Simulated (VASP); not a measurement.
# CaC2: accuracy against cost in the SCF threshold and smearing, part 2 of 3

Aim: find what the SCF threshold and smearing change for CaC2, and what they cost. The atoms are off their equilibrium sites, so that forces can be compared too. The series runs use LDA. The atoms of the start are displaced at random from the sites of a I4/mmm cell.

VASP 6.6.1; LDA; plane waves and PAW (Ca_sv, C).

So far. Step 6 (SCF threshold: EDIFF = 1E-06): Against the run before the energy stays within 0.01 meV an atom and the pressure within 0.01 GPa, after 14 cycles in 21 s.

### 7. SCF threshold: EDIFF = 1E-08

The input, INCAR:

```
SYSTEM = CaC2
PREC = Accurate
ENCUT = 520
EDIFF = 1E-08
NELM = 100
ISMEAR = -1
SIGMA = 0.05
LREAL = .FALSE.
ALGO = Normal
GGA = CA
NBANDS = 15
LORBIT = 11
LWAVE = .FALSE.
LCHARG = .FALSE.
KPAR = 4
ISIF = 2
```

The input, POSCAR:

```
CaC2
1.0
   -1.9342985994      1.9342985994      3.2021112425
    1.9342985994     -1.9342985994      3.2021112425
    1.9342985994      1.9342985994     -3.2021112425
Ca C
1 2
Direct
    0.0083370000      0.0167710000      0.0104380000
    0.6028760000      0.6029720000     -0.0024080000
    0.4087620000      0.4100270000      0.0013410000
```

The input, KPOINTS:

```
Automatic mesh
0
Gamma
8 8 10
0 0 0
```

Potentials, in the order of the species: Ca_sv and C (PBE family, release 64).

On the command line:

```
$ mpirun -np 4 vasp_std
```

What it wrote:

```text
[... set-up lines as in an earlier step ...]
 entering main loop
       N       E                     dE             d eps       ncg     rms          rms(c)
[... 13 cycles as in an earlier step ...]
DAV:  14    -0.222195016511E+02   -0.70386E-08   -0.15974E-06 11187   0.974E-03    0.162E-03
DAV:  15    -0.222195016505E+02    0.58708E-09   -0.91737E-08 15155   0.221E-03
   1 F= -.22219502E+02 E0= -.22219502E+02  d E =-.131718E-06
```

Run time: 23 s. Hardware: 4 MPI ranks of Intel Xeon 6975P-C (Granite Rapids), shared host; peak memory 1.3 GiB; 87 s of CPU time.

From OUTCAR (step 7):

```text
  Total       -1.1425277     -1.1388042     -1.0317994      0.0044218     -0.0157793     -0.0309943
  in kB      -38.1974075    -38.0729205    -34.4954967      0.1478327     -0.5275390     -1.0362119
  external PRESSURE =     -36.9219416 kB  Pullay stress =       0.0000000 kB

 POSITION                                       TOTAL-FORCE (eV/Angst)
 -----------------------------------------------------------------------------------
      0.03650      0.00388      0.04697        -0.089063     -0.015432     -0.026044
      1.92983      1.92946      0.66686         0.059294      0.015445      0.463096
      0.00504      0.00015      2.61756         0.029769     -0.000013     -0.437052
 -----------------------------------------------------------------------------------
    total drift:                                0.000012      0.000029      0.000041

  FREE ENERGIE OF THE ION-ELECTRON SYSTEM (eV)
  ---------------------------------------------------
  free  energy   TOTEN  =       -22.2195016505 eV

  energy  without entropy=      -22.2195015188  energy(sigma->0) =      -22.21950158

[... 2 parts as in an earlier step ...]

[... 1 further part left out ...]
[key lines of the parts left out:]
E-fermi :   1.8016
```

Against the run before the energy stays within 0.01 meV an atom and the pressure within 0.01 GPa, after 15 cycles in 23 s.

### 8. The SCF threshold series as a table

This step: convergence of LDA results with the threshold; plane waves and PAW (VASP 6.6.1).

Derived from the runs above.

Differences are taken from the run with EDIFF = 1E-08. Results of the series, by row:

```
      setting     status  energy less the reference (meV/atom)  pressure (GPa)  largest force difference (meV/Å)  gap (eV)  SCF cycles  wall time (s)
 EDIFF = 0.01  converged                               0.06041          -3.807                             42.81     1.184           9           13.8
EDIFF = 0.001  converged                              0.009433          -3.733                             6.848     1.176          10             15
EDIFF = 1E-04  converged                             -0.008063          -3.714                             27.32     1.172          11           16.2
EDIFF = 1E-05  converged                               1.67e-5           -3.69                             2.528     1.179          13             19
EDIFF = 1E-06  converged                                     0          -3.692                             0.316     1.178          14             21
EDIFF = 1E-08  converged                                     0          -3.692                                 0     1.178          15             23
```

### 9. Smearing: ISMEAR = -1, SIGMA = 0.01

This step: LDA; plane waves and PAW (Ca_sv, C) (VASP 6.6.1).

With a gap, smearing should do nothing until its tail reaches across the gap.

INCAR: that of step 7 with these lines changed.

```diff
@@ -3,6 +3,6 @@
 ENCUT = 520
-EDIFF = 1E-08
+EDIFF = 1E-06
 NELM = 100
 ISMEAR = -1
-SIGMA = 0.05
+SIGMA = 0.01
 LREAL = .FALSE.
```

POSCAR is that of step 7.

KPOINTS is that of step 7.

On the command line:

```
$ mpirun -np 4 vasp_std
```

What it wrote:

```text
[... set-up lines as in an earlier step ...]
 entering main loop
       N       E                     dE             d eps       ncg     rms          rms(c)
DAV:   1     0.115381371090E+03    0.11538E+03   -0.88739E+03  9720   0.113E+03
DAV:   2    -0.184044432875E+02   -0.13379E+03   -0.12840E+03 11947   0.283E+02
[... 3 cycles as in an earlier step ...]
DAV:   6    -0.224266289412E+02    0.24630E+01   -0.56252E+00 11582   0.131E+01    0.421E+00
DAV:   7    -0.222362921197E+02    0.19034E+00   -0.14461E+00 15215   0.636E+00    0.169E+00
DAV:   8    -0.222282893970E+02    0.80027E-02   -0.21824E-01 12009   0.297E+00    0.493E-01
DAV:   9    -0.222193224150E+02    0.89670E-02   -0.34171E-02 12122   0.114E+00    0.131E-01
DAV:  10    -0.222194796570E+02   -0.15724E-03   -0.25924E-03 14552   0.350E-01    0.587E-02
DAV:  11    -0.222195279056E+02   -0.48249E-04   -0.20041E-04 14803   0.937E-02    0.381E-02
DAV:  12    -0.222195049714E+02    0.22934E-04   -0.62619E-05 12305   0.679E-02    0.131E-02
DAV:  13    -0.222195016342E+02    0.33373E-05   -0.28979E-05 13567   0.320E-02    0.341E-03
DAV:  14    -0.222195016401E+02   -0.59740E-08   -0.15853E-06  9770   0.974E-03
   1 F= -.22219502E+02 E0= -.22219502E+02  d E =-.820082E-13
```

The job ended after 21 s (4 MPI ranks; peak memory 1.3 GiB).

Parts of OUTCAR (step 9):

```text
   NELECT =      18.0000    total number of electrons

 E-fermi :   1.4150

 k-point     1 :       0.0000    0.0000    0.0000
  band No.  band energies     occupation
    ...
      5     -11.5560      2.00000
      6      -1.5453      2.00000
      7      -0.8602      2.00000
      8       0.1931      2.00000
      9       0.1938      2.00000
     10       4.3088      0.00000
     11       4.3141      0.00000
     12       5.3889      0.00000
     13       6.2722      0.00000
     14       6.9748      0.00000
    ...

  Total       -1.1421033     -1.1383754     -1.0323154      0.0044155     -0.0157731     -0.0309834
  in kB      -38.1832181    -38.0585865    -34.5127487      0.1476196     -0.5273325     -1.0358469
  external PRESSURE =     -36.9181844 kB  Pullay stress =       0.0000000 kB

 POSITION                                       TOTAL-FORCE (eV/Angst)
 -----------------------------------------------------------------------------------
      0.03650      0.00388      0.04697        -0.089063     -0.015431     -0.026044
      1.92983      1.92946      0.66686         0.059294      0.015444      0.462779
      0.00504      0.00015      2.61756         0.029769     -0.000013     -0.436735
 -----------------------------------------------------------------------------------
    total drift:                                0.000002      0.000028      0.000049

  FREE ENERGIE OF THE ION-ELECTRON SYSTEM (eV)
  ---------------------------------------------------
  free  energy   TOTEN  =       -22.2195016401 eV

  energy  without entropy=      -22.2195016401  energy(sigma->0) =      -22.21950164

[... 8 parts as in an earlier step ...]

[... 9 further parts left out ...]
```

Numbers from this step:

```yaml
electronic_steps: 14
fermi_energy: 1.415 eV
```

The series starts at -7.4065 eV an atom and -3.69 GPa, after 14 cycles in 21 s. The entropy term T·S comes to 0.00 meV an atom in size.

### 10. Smearing: ISMEAR = -1, SIGMA = 0.05

INCAR: that of step 9 with these lines changed.

```diff
@@ -6,3 +6,3 @@
 ISMEAR = -1
-SIGMA = 0.01
+SIGMA = 0.05
 LREAL = .FALSE.
```

POSCAR is that of step 9.

KPOINTS is that of step 9.

On the command line:

```
$ mpirun -np 4 vasp_std
```

What it wrote:

```text
[... set-up lines as in an earlier step ...]
 entering main loop
       N       E                     dE             d eps       ncg     rms          rms(c)
[... 14 cycles as in an earlier step ...]
   1 F= -.22219502E+02 E0= -.22219502E+02  d E =-.131674E-06
```

Wall time 21 s (4 MPI ranks); peak memory 1.3 GiB.

OUTCAR, selected parts (step 10):

```text
[... 6 parts as in an earlier step ...]

[... 1 further part left out ...]
[key lines of the parts left out:]
E-fermi :   1.8016
```

Against the run before the energy at zero width stays within 0.01 meV an atom and the pressure within 0.01 GPa, after 14 cycles in 21 s. The entropy term T·S comes to 0.00 meV an atom in size.

### 11. Smearing: ISMEAR = -1, SIGMA = 0.1

INCAR: that of step 10 with these lines changed.

```diff
@@ -6,3 +6,3 @@
 ISMEAR = -1
-SIGMA = 0.05
+SIGMA = 0.1
 LREAL = .FALSE.
```

POSCAR is that of step 10.

KPOINTS is that of step 10.

On the command line:

```
$ mpirun -np 4 vasp_std
```

What it wrote:

```text
[... set-up lines as in an earlier step ...]
 entering main loop
       N       E                     dE             d eps       ncg     rms          rms(c)
DAV:   1     0.115371948437E+03    0.11537E+03   -0.88739E+03  9720   0.113E+03
DAV:   2    -0.184044467444E+02   -0.13378E+03   -0.12844E+03 11947   0.283E+02
DAV:   3    -0.246079974770E+02   -0.62036E+01   -0.61765E+01 13135   0.596E+01
DAV:   4    -0.248877867856E+02   -0.27979E+00   -0.27968E+00 16151   0.108E+01
[...]
DAV:  12    -0.222195182407E+02    0.22946E-04   -0.62530E-05 12312   0.679E-02    0.132E-02
DAV:  13    -0.222195148724E+02    0.33682E-05   -0.29206E-05 13591   0.321E-02    0.342E-03
DAV:  14    -0.222195148783E+02   -0.58119E-08   -0.15911E-06  9798   0.977E-03
   1 F= -.22219515E+02 E0= -.22219462E+02  d E =-.106229E-03
```

Elapsed: 21 s, on 4 MPI ranks; peak memory 1.3 GiB.

OUTCAR, selected parts (step 11):

```text
  Total       -1.1423978     -1.1386712     -1.0320984      0.0044166     -0.0157723     -0.0309811
  in kB      -38.1930627    -38.0684736    -34.5054930      0.1476575     -0.5273040     -1.0357701
  external PRESSURE =     -36.9223431 kB  Pullay stress =       0.0000000 kB

 POSITION                                       TOTAL-FORCE (eV/Angst)
 -----------------------------------------------------------------------------------
      0.03650      0.00388      0.04697        -0.089066     -0.015432     -0.026046
      1.92983      1.92946      0.66686         0.059295      0.015444      0.463026
      0.00504      0.00015      2.61756         0.029771     -0.000012     -0.436980
 -----------------------------------------------------------------------------------
    total drift:                                0.000002      0.000028      0.000048

  FREE ENERGIE OF THE ION-ELECTRON SYSTEM (eV)
  ---------------------------------------------------
  free  energy   TOTEN  =       -22.2195148783 eV

  energy  without entropy=      -22.2194086495  energy(sigma->0) =      -22.21946176

[... 2 parts as in an earlier step ...]

[... 1 further part left out ...]
[key lines of the parts left out:]
E-fermi :   1.8590
```

Against the run before the energy at zero width moves by +0.01 meV an atom while the pressure stays within 0.01 GPa, after 14 cycles in 21 s. The entropy term T·S comes to 0.04 meV an atom in size.

### 12. Smearing: ISMEAR = -1, SIGMA = 0.2

INCAR: that of step 11 with these lines changed.

```diff
@@ -6,3 +6,3 @@
 ISMEAR = -1
-SIGMA = 0.1
+SIGMA = 0.2
 LREAL = .FALSE.
```

POSCAR is that of step 11.

KPOINTS is that of step 11.

On the command line:

```
$ mpirun -np 4 vasp_std
```

What it wrote:

```text
[... set-up lines as in an earlier step ...]
 entering main loop
       N       E                     dE             d eps       ncg     rms          rms(c)
DAV:   1     0.115342768036E+03    0.11534E+03   -0.88739E+03  9720   0.113E+03
DAV:   2    -0.184046710663E+02   -0.13375E+03   -0.12842E+03 11947   0.283E+02
DAV:   3    -0.246080161012E+02   -0.62033E+01   -0.61755E+01 13135   0.596E+01
DAV:   4    -0.248878053832E+02   -0.27979E+00   -0.27968E+00 16151   0.108E+01
[...]
DAV:  12    -0.222207934867E+02    0.23645E-04   -0.63183E-05 12179   0.688E-02    0.141E-02
DAV:  13    -0.222207896572E+02    0.38295E-05   -0.31978E-05 13632   0.335E-02    0.350E-03
DAV:  14    -0.222207896733E+02   -0.16136E-07   -0.17474E-06  9805   0.102E-02
   1 F= -.22220790E+02 E0= -.22217285E+02  d E =-.700973E-02
```

Run time: 21 s. Hardware: 4 MPI ranks; peak memory 1.3 GiB.

From OUTCAR (step 12):

```text
  Total       -1.1537032     -1.1499840     -1.0229600      0.0044229     -0.0157298     -0.0308748
  in kB      -38.5710310    -38.4466895    -34.1999740      0.1478697     -0.5258846     -1.0322162
  external PRESSURE =     -37.0725648 kB  Pullay stress =       0.0000000 kB

 POSITION                                       TOTAL-FORCE (eV/Angst)
 -----------------------------------------------------------------------------------
      0.03650      0.00388      0.04697        -0.089230     -0.015458     -0.026124
      1.92983      1.92946      0.66686         0.059338      0.015431      0.474290
      0.00504      0.00015      2.61756         0.029892      0.000027     -0.448167
 -----------------------------------------------------------------------------------
    total drift:                                0.000003      0.000028      0.000048

  FREE ENERGIE OF THE ION-ELECTRON SYSTEM (eV)
  ---------------------------------------------------
  free  energy   TOTEN  =       -22.2207896733 eV

  energy  without entropy=      -22.2137799426  energy(sigma->0) =      -22.21728481

[... 2 parts as in an earlier step ...]

[... 1 further part left out ...]
[key lines of the parts left out:]
E-fermi :   1.9715
```

Against the run before the energy at zero width moves by +0.73 meV an atom and the pressure by -0.02 GPa, after 14 cycles in 21 s. The entropy term T·S comes to 2.34 meV an atom in size.

### 13. Smearing: ISMEAR = -1, SIGMA = 0.5

INCAR: that of step 12 with these lines changed.

```diff
@@ -6,3 +6,3 @@
 ISMEAR = -1
-SIGMA = 0.2
+SIGMA = 0.5
 LREAL = .FALSE.
```

POSCAR is that of step 12.

KPOINTS is that of step 12.

On the command line:

```
$ mpirun -np 4 vasp_std
```

What it wrote:

```text
[... set-up lines as in an earlier step ...]
 entering main loop
       N       E                     dE             d eps       ncg     rms          rms(c)
DAV:   1     0.115117310241E+03    0.11512E+03   -0.88739E+03  9720   0.113E+03
DAV:   2    -0.184280400439E+02   -0.13355E+03   -0.12824E+03 11947   0.282E+02
DAV:   3    -0.246256725634E+02   -0.61976E+01   -0.61651E+01 13135   0.596E+01
DAV:   4    -0.249054833597E+02   -0.27981E+00   -0.27970E+00 16151   0.108E+01
[...]
DAV:  12    -0.222952761334E+02    0.25445E-04   -0.75018E-05 11960   0.781E-02    0.155E-02
DAV:  13    -0.222952719736E+02    0.41598E-05   -0.22862E-05 14094   0.293E-02    0.212E-03
DAV:  14    -0.222952720733E+02   -0.99674E-07   -0.15278E-06  9210   0.827E-03
   1 F= -.22295272E+02 E0= -.22154581E+02  d E =-.281382E+00
```

Elapsed: 21 s, on 4 MPI ranks; peak memory 1.3 GiB; 81 s of CPU time.

OUTCAR, selected parts (step 13):

```text
  Total       -1.2924883     -1.2887143     -0.7766510      0.0044013     -0.0151228     -0.0296943
  in kB      -43.2109441    -43.0847710    -25.9652836      0.1471451     -0.5055921     -0.9927514
  external PRESSURE =     -37.4203329 kB  Pullay stress =       0.0000000 kB

 POSITION                                       TOTAL-FORCE (eV/Angst)
 -----------------------------------------------------------------------------------
      0.03650      0.00388      0.04697        -0.091883     -0.015917     -0.026838
      1.92983      1.92946      0.66686         0.059462      0.015030      0.738417
      0.00504      0.00015      2.61756         0.032421      0.000887     -0.711578
 -----------------------------------------------------------------------------------
    total drift:                                0.000003      0.000027      0.000047

  FREE ENERGIE OF THE ION-ELECTRON SYSTEM (eV)
  ---------------------------------------------------
  free  energy   TOTEN  =       -22.2952720733 eV

  energy  without entropy=      -22.0138898096  energy(sigma->0) =      -22.15458094

[... 2 parts as in an earlier step ...]

[... 1 further part left out ...]
[key lines of the parts left out:]
E-fermi :   2.2379
```

Against the run before the energy at zero width moves by +20.90 meV an atom and the pressure by -0.03 GPa, after 14 cycles in 21 s. The entropy term T·S comes to 93.79 meV an atom in size.

### 14. Smearing: ISMEAR = 1, SIGMA = 0.01

INCAR: that of step 13 with these lines changed.

```diff
@@ -5,4 +5,4 @@
 NELM = 100
-ISMEAR = -1
-SIGMA = 0.5
+ISMEAR = 1
+SIGMA = 0.01
 LREAL = .FALSE.
```

POSCAR is that of step 13.

KPOINTS is that of step 13.

On the command line:

```
$ mpirun -np 4 vasp_std
```

What it wrote:

```text
[... set-up lines as in an earlier step ...]
 entering main loop
       N       E                     dE             d eps       ncg     rms          rms(c)
DAV:   1     0.115381502955E+03    0.11538E+03   -0.88739E+03  9720   0.113E+03
DAV:   2    -0.184044432875E+02   -0.13379E+03   -0.12839E+03 11947   0.283E+02
DAV:   3    -0.246079965693E+02   -0.62036E+01   -0.61766E+01 13135   0.596E+01
[... 2 cycles as in an earlier step ...]
DAV:   6    -0.224266280083E+02    0.24630E+01   -0.56252E+00 11582   0.131E+01    0.421E+00
DAV:   7    -0.222362903067E+02    0.19034E+00   -0.14461E+00 15215   0.636E+00    0.168E+00
DAV:   8    -0.222282876513E+02    0.80027E-02   -0.21823E-01 12009   0.297E+00    0.493E-01
DAV:   9    -0.222193224306E+02    0.89652E-02   -0.34165E-02 12122   0.114E+00    0.131E-01
DAV:  10    -0.222194796585E+02   -0.15723E-03   -0.25920E-03 14552   0.350E-01    0.587E-02
DAV:  11    -0.222195279145E+02   -0.48256E-04   -0.20043E-04 14803   0.937E-02    0.381E-02
DAV:  12    -0.222195049697E+02    0.22945E-04   -0.62648E-05 12305   0.679E-02    0.131E-02
DAV:  13    -0.222195016343E+02    0.33355E-05   -0.28975E-05 13567   0.320E-02    0.341E-03
DAV:  14    -0.222195016402E+02   -0.58985E-08   -0.15854E-06  9770   0.974E-03
   1 F= -.22219502E+02 E0= -.22219502E+02  d E =0.372225E-32
```

The job ended after 20 s (4 MPI ranks; peak memory 1.3 GiB).

From OUTCAR (step 14):

```text
  Total       -1.1421028     -1.1383750     -1.0323153      0.0044155     -0.0157731     -0.0309833
  in kB      -38.1832023    -38.0585716    -34.5127461      0.1476195     -0.5273326     -1.0358461
  external PRESSURE =     -36.9181733 kB  Pullay stress =       0.0000000 kB

  FREE ENERGIE OF THE ION-ELECTRON SYSTEM (eV)
  ---------------------------------------------------
  free  energy   TOTEN  =       -22.2195016402 eV

  energy  without entropy=      -22.2195016402  energy(sigma->0) =      -22.21950164

[... 3 parts as in an earlier step ...]

[... 1 further part left out ...]
[key lines of the parts left out:]
E-fermi :   1.2621
```

Methfessel-Paxton smearing is not meant for a cell with a gap.

Against the first of the series the energy at zero width stays within 0.01 meV an atom and the pressure within 0.01 GPa, after 14 cycles in 20 s. The entropy term T·S comes to 0.00 meV an atom in size.

(Continued in part 3 of 3.)

[Lines on the potential files, build, host, timing and source positions are cut from VASP's logs without a mark.]

[Logs are printed without paths, hosts, clocks, repeated set-up lines and the standing remarks that a program may print on its own settings, such as how far it seeks lower states.]

[Hosts, paths, dates, database ids (printed as entryN), source tags and the programs' standing remarks are cut or masked in the printed files.]

[A measured line is paired with the nearest computed mode of its activity, which favours agreement.]

[In band tables of VASP the shares of atoms and orbitals are scaled to a sum of 1 inside the atoms' spheres.]
